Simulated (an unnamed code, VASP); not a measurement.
# Al2O3 (Corundum): VASP beside the unnamed code, part 2 of 2

Aim: how closely do two programs agree when they are given the same cell, functional and k mesh? The cell is taken from a series of runs on this material, whose earlier steps may have relaxed, scaled, displaced or heated it; both programs get it as it stands.

VASP 6.6.1 and the unnamed code.

So far: The structure; VASP: G0W0 gap, PBE0.

## Step 3: unnamed code: G0W0 gap, PBE0

Level of this step: the unnamed code beside VASP: G0W0 on Kohn-Sham DFT, plane waves, PBE0 (unnamed code).

Unnamed-code runs on PAW files that the input asks for by source.

The same cell, functional and mesh now go to the unnamed code, which takes its cutoff from its data sets.

Contents of input.yaml:

```yaml
crystal:
  lattice:
    - [2.38025, 1.3742379782, 4.3318666667]
    - [-2.38025, 1.3742379782, 4.3318666667]
    - [0.0, -2.7484759565, 4.3318666667]
  atoms:
    - { symbol: Al, position: [0.35216, 0.35216, 0.35216] }
    - { symbol: Al, position: [0.14784, 0.14784, 0.14784] }
    - { symbol: Al, position: [0.64784, 0.64784, 0.64784] }
    - { symbol: Al, position: [0.85216, 0.85216, 0.85216] }
    - { symbol: O, position: [0.55668, 0.94332, 0.25] }
    - { symbol: O, position: [0.25, 0.55668, 0.94332] }
    - { symbol: O, position: [0.94332, 0.25, 0.55668] }
    - { symbol: O, position: [0.44332, 0.05668, 0.75] }
    - { symbol: O, position: [0.75, 0.44332, 0.05668] }
    - { symbol: O, position: [0.05668, 0.75, 0.44332] }
kpoints:
  mp_grid: { grid: [4, 4, 4] }
hamiltonian:
  xc: pbe0
  pseudopotentials: { kind: paw, source: dft }
scf:
  occupations: { method: fixed }
gw:
  n_empty_bands: 505
  ecut_chi: 190.0
  qp_bands: [v3, c3]
  qp_kpoints: band_edges
  screening: { model: contour_deformation }
```

Started as:

```bash
dft run input.yaml --threads 4 --pin off --max-ram 138240MiB --backend cuda --events-out ev --progress --plain --runs-dir out --devices 1 --max-vram 26GiB
```

Numbers of over 12 decimals in the logs are rounded to 6 here.

Log:

```text
GPUs: using 1 of 1 available (devices: 1).
Engine: dft, x86_64-unknown-linux-gnu
Pseudopotentials: kind: paw
Pseudopotential: Al, paw, valence charge 11, recommended cutoff 900 eV (normal), Al.paw
Pseudopotential: O, paw, valence charge 6, recommended cutoff 930 eV (normal), O.paw
Functional definition: PBE0
  parameter a = 0.25
  parameter kappa = 0.804
  parameter beta = 0.066725
  exchange = (1 - a)*pbe_x(kappa = kappa, mu = beta*pi^2/3) + a*exact_x
  correlation = pbe_c(beta = beta)
davidson cushion auto → on  (no smearing: the cushion is to keep the highest requested band from converging to the state above it; pin scf.eigensolver.cushion to override)
device memory: the entry about to start is reckoned to put 5.6 GiB on a device that reports 78.5 GiB free (of which the cap on the GPU budget leaves the run 26.0 GiB)
GPU FFT provider: cuFFT
GPU libraries: cuBLAS 13.8.2, cuFFT 12.4.0, cuSOLVER 12.3.4
Crystal: 10 atoms, lattice volume = 85.018 Å³
Basis set: ecut = 930 eV, 5487 PW (Γ)
Bands: 50, of which v1, the nominal top of the filled ones, is band 40 counted from 1 (39 counted from 0)
Symmetry: 12 space group operations
Space group: R-3c (ITA 167), of the structure as read, at distance tolerance 4.4e-5 Å
k-points: 13 of 64
Non-local potential: Al, projectors of the file, l = 0: 2, l = 1: 2, l = 2: 1
Non-local potential: O, projectors of the file, l = 0: 2, l = 1: 2, l = 2: 1
PAW form: soft (Blöchl's): semilocal exchange-correlation on the pseudo side does not see the compensation charge
PAW frozen core: Al, regenerated for the run's functional, and the local potential with it (the file was generated under x = pbe(κ = 0.804, μ = 0.219515), c = pbe(β = 0.066725))
PAW frozen core: O, regenerated for the run's functional, and the local potential with it (the file was generated under x = pbe(κ = 0.804, μ = 0.219515), c = pbe(β = 0.066725))
PAW one-centre angular grid: Al, 110 points (default); XC on 64 Gauss nodes
PAW one-centre angular grid: O, 110 points (default); XC on 64 Gauss nodes
Initial density: superposition of atomic densities (chi_scale 0.1, normalization cell, long waves kept (reshape's long-wave potential 0.01 eV rms))
Initial wavefunctions: pseudopotential atomic-orbital guess
GPU buffer pool allocated for 216000 grid points (all kernels)
GPU transforms: local potential and band sums: pruned to the plane-wave sphere, on 54×54×54
Functional: x = pbe(κ = 0.804, μ = 0.219515), c = pbe(β = 0.066725), warm-up for x = 0.75 pbe(κ = 0.804, μ = 0.219515) + 0.25 exact, c = pbe(β = 0.066725)
SCF iter   1: F=—  HF=-13145.182744 eV  |F-HF|=—  |Δ(HF+E_count)|=         —  Δρ=9.94e-2  dr2=5.36e0  ethr=1.00e-1  ⟨swp⟩=5.0  Hψ=2037  notcnv=0
preconditioner: auto → none  [insulator: Δε(μ)=6.376 eV  Ē_g=17.796 eV  n_scr=26 (ndim 8)  ℏωp=27.9 eV  f_vac=0.000]
SCF iter   2: F=—  HF=-13143.883799 eV  |F-HF|=—  |Δ(HF+E_count)|=    1.30e0  Δρ=4.34e-2  dr2=6.41e-1  ethr=6.70e-3  ⟨swp⟩=3.5  Hψ=1832  notcnv=0
SCF iter   3: F=—  HF=-13143.854759 eV  |F-HF|=—  |Δ(HF+E_count)|=   2.90e-2  Δρ=1.62e-2  dr2=1.34e-1  ethr=8.02e-4  ⟨swp⟩=3.2  Hψ=1691  notcnv=0  defer=1
iter 4 solved again at ethr=3.90e-6 eV; its pass at ethr=1.68e-4 eV (dr2=3.12e-3 eV) is discarded
SCF iter   4: F=-13143.874295 eV  HF=-13143.872355 eV  |F-HF|=1.94e-3  |Δ(HF+E_count)|=   1.76e-2  Δρ=3.43e-3  dr2=3.13e-3  ethr=3.90e-6  ⟨swp⟩=3.6  Hψ=3224  notcnv=0  defer=1
SCF 1 stopped early in 4 iterations: F = -13143.874295 eV  dr2 = 3.13e-3
  greatest PAW one-centre occupation: 0.988 electrons in one spin orbital (limit 2), on the Al atom at site 3 (counted from 0), in its partial waves of l = 0
device memory: the entry about to start is reckoned to put 6.4 GiB (of the 6.4 GiB reckoned in all, the device holds 0.1 GiB already) on a device that reports 77.0 GiB free (of which the cap on the GPU budget leaves the run 25.9 GiB)
GPU FFT provider: cuFFT
GPU libraries: cuBLAS 13.8.2, cuFFT 12.4.0, cuSOLVER 12.3.4
Initial density: handed on by an earlier stage of this run
Initial wavefunctions: those handed on with the density
GPU buffer pool allocated for 216000 grid points (all kernels)
GPU transforms: local potential and band sums: pruned to the plane-wave sphere, on 54×54×54
Functional: x = 0.75 pbe(κ = 0.804, μ = 0.219515) + 0.25 exact, c = pbe(β = 0.066725)
Exchange kernel: α = 0.2500, full range, Wigner–Seitz truncation, v(0) = 10715.7233 eV·Å³, q-mesh 4×4×4, nearest image of the exchange supercell L = 19.04 Å, pair-density grid 30×30×30, without the augmentation charges, whose exchange is taken in its separable form by FFT convolution over the k-point mesh (sized by the pseudopotential files, 40×40×48 at the most), smooth part of the exact exchange by density-matrix convolution in up to 6.79 GiB of GPU memory as planned if the GPU has room (build and FFT work areas not counted)
Frozen-core exchange: fock
[...]
E_smearing   = -0.000000  (= −TS)
  E_closure    = 0.000000  (closes the sum)
  Σ components = -13146.574372   (vs F -13146.574372, Δ=0.00e0)
--- Band table (eV; the first three rows and the last of 13) ---
  k-point 0: bands = [... 36 lower, 7.0603, 7.6002, 7.6002, 7.6608, 16.5052, 19.4840, 21.3137, 22.0207, ... 1 higher]
  k-point 1: bands = [... 36 lower, 6.7856, 7.1371, 7.4688, 7.5216, 17.8159, 20.5213, 20.5607, 21.2189, ... 1 higher]
  k-point 2: bands = [... 36 lower, 6.6240, 6.6240, 7.3243, 7.3243, 19.8875, 19.8875, 20.0991, 20.0991, ... 1 higher]
  k-point 12: bands = [... 36 lower, 7.2231, 7.2231, 7.2231, 7.2231, 19.0651, 19.0651, 21.5171, 21.5171, ... 1 higher]
  guard bands above this table: 5 of the run's 50 bands. The solve was not asked for them (output.publish_guard_bands: true or output.eigenvalues: true publishes all)
--- G₀W₀: contour deformation, 6 samples at zero and on the imaginary axis and 2 off it, 64 q-points, 505 empty bands' worth ---
  eigenvalues of the whole cell's RPA ε∞ on this k-mesh (on a slab, of 1 + 4πα/V) = 2.6425, 2.6633, 2.6633; static W/v taken at q = 0 is 0.376404
  bands read: the sum over 545 bands ends inside a degenerate multiplet in 3 slots, whose members it reads at an even weight; the widest, k=2: bands 545 to 546 (counted from 1) at 1/2 each
  gw.qp_kpoints: band_edges: 11 of 13 stored k-points solved, in 1 pass; an edge of the gap read off the rows below is read off those points alone
    valence top: of the k-points left out ik 10 came nearest to being solved in a further pass, in band 40 (counted from 1, as in the quasiparticle table): it holds the edge there only if its correction is more favourable than any solved in that band by at least 0.573 eV; those differ by 0.055 eV
    conduction bottom: of the k-points left out ik 10 came nearest to being solved in a further pass, in band 41 (counted from 1, as in the quasiparticle table): it holds the edge there only if its correction is more favourable than any solved in that band by at least 2.798 eV; those differ by 0.262 eV
    ik  band        ε_KS         Σx   Σc(E_QP)       V_xc       Z   E_QP_lin       E_QP  E_QP is
     0    38      7.6002   -27.0103     3.5045   -23.0538  0.8382     7.1473     7.1482  root
     0    39      7.6002   -27.0103     3.5045   -23.0538  0.8382     7.1473     7.1482  root
     0    40      7.6608   -26.9636     3.4654   -23.0570  0.8386     7.2187     7.2195  root
     0    41     16.5052   -10.8627    -3.8184   -15.3248  0.8756    17.1501    17.1489  root
     0    42     19.4840    -7.5929    -4.1235   -12.2743  0.8807    20.0429    20.0418  root
     0    43     21.3137    -9.4806    -4.4365   -14.7137  0.8731    22.1127    22.1103  root
     1    38      7.1371   -26.5799     3.6165   -22.4657  0.8362     6.6383     6.6394  root
     1    39      7.4688   -26.8441     3.5443   -22.8317  0.8375     6.9998     7.0007  root
     1    40      7.5216   -26.8437     3.5194   -22.8651  0.8378     7.0614     7.0624  root
     1    41     17.8159   -11.3379    -3.8837   -15.9239  0.8704    18.5197    18.5182  root
     1    42     20.5213    -8.8913    -4.2881   -13.8845  0.8758    21.2282    21.2265  root
     1    43     20.5607    -8.1920    -4.2145   -13.0354  0.8752    21.1910    21.1896  root
     2    38      6.6240   -26.2021     3.6950   -21.9560  0.8351     6.0715     6.0730  root
     2    39      7.3243   -26.6517     3.5930   -22.5727  0.8366     6.8373     6.8383  root
     2    40      7.3243   -26.6517     3.5930   -22.5727  0.8366     6.8373     6.8383  root
     2    41     19.8875    -8.9689    -4.1168   -13.7127  0.8725    20.5158    20.5144  root
     2    42     19.8875    -8.9689    -4.1168   -13.7127  0.8725    20.5158    20.5144  root
     2    43     20.0991    -9.7975    -4.2673   -14.8027  0.8723    20.8389    20.8370  root
     3    38      6.9593   -26.4094     3.6788   -22.2119  0.8352     6.4393     6.4406  root
     3    39      7.3625   -26.7378     3.5193   -22.7456  0.8379     6.8887     6.8897  root
     3    40      7.4546   -26.8598     3.5443   -22.8457  0.8376     6.9838     6.9848  root
     3    41     18.0941   -11.3050    -3.9108   -15.9243  0.8696    18.8042    18.8026  root
     3    42     20.5777    -8.1679    -4.1955   -12.9840  0.8744    21.1997    21.1983  root
     3    43     20.5942    -8.9878    -4.2958   -13.9986  0.8754    21.3110    21.3092  root
[...]
9    42     20.0074   -11.0863    -4.2259   -16.1077  0.8652    20.8051    20.8028  root
     9    43     20.1549    -6.9558    -4.1312   -11.6069  0.8799    20.6758    20.6748  root
    12    38      7.2231   -26.7709     3.5714   -22.7114  0.8372     6.7340     6.7351  root
    12    39      7.2231   -26.7709     3.5714   -22.7114  0.8372     6.7340     6.7351  root
    12    40      7.2231   -26.7709     3.5714   -22.7114  0.8372     6.7340     6.7351  root
    12    41     19.0651    -9.9070    -4.0595   -14.6343  0.8714    19.7345    19.7330  root
    12    42     19.0651    -9.9070    -4.0595   -14.6343  0.8714    19.7345    19.7330  root
    12    43     21.5171    -6.7794    -4.3355   -11.6616  0.8814    22.0649    22.0639  root
```

Wall time 94 s (1 × NVIDIA H100 80GB HBM3 (shared by up to 3 runs) with 4 threads of AMD EPYC 7R13 (Zen 3), shared host); peak memory 3 GiB.

Reading the cycles: dr2 is the Hartree energy of the density residual (eV), the measure of convergence; HF is the Harris–Foulkes estimate of the energy, which meets the free energy F at convergence.

## Step 4: Comparison

Known differences besides the potentials themselves: exact exchange at q = 0 is treated differently, which shows on coarse meshes; VASP keeps PBE cores, the unnamed code makes them for the functional; fixed occupations in the unnamed code, narrow Gaussian smearing in VASP; the data sets hold 80 valence electrons in the unnamed code (on PAW files that the input asks for by source) and 48 in VASP; the cutoff is 930 eV in the unnamed code and 440 eV in VASP; the unnamed code integrates over frequency by contour deformation, VASP on a grid of NOMEGA points; the unnamed code's G0W0 levels solve the quasiparticle equation, VASP's are linearised. Total energies have different zeros and are not compared.

The two programs side by side:

| quantity | unnamed code | VASP | difference |
| --- | --- | --- | --- |
| G0W0 gap on the mesh (eV) | 9.93 | 9.92 | +0.01 |
| Kohn-Sham gap under it (eV) | 8.84 | 8.84 | +0.01 |

## Step 5: Summary of results

```
difference in G0W0 gap on the mesh (G0W0 gap, PBE0) : 0.0080 eV
```

What this shows: The difference in G0W0 gap on the mesh is 0.0080 eV (G0W0 gap, PBE0). The data sets hold unlike numbers of valence electrons (80 in the unnamed code and 48 in VASP), so part of the differences may come from the potentials. How closely two codes agree says nothing of how well the functional describes the real material.

[Lines on the potential files, build, host, timing and source positions are cut from VASP's logs without a mark.]

[Logs are printed without paths, hosts, clocks, repeated set-up lines and the standing remarks that a program may print on its own settings, such as how far it seeks lower states.]

[Hosts, paths, dates, database ids (printed as entryN), source tags and the programs' standing remarks are cut or masked in the printed files.]

[VASP runs that did not converge can be left out without a line of their own.]
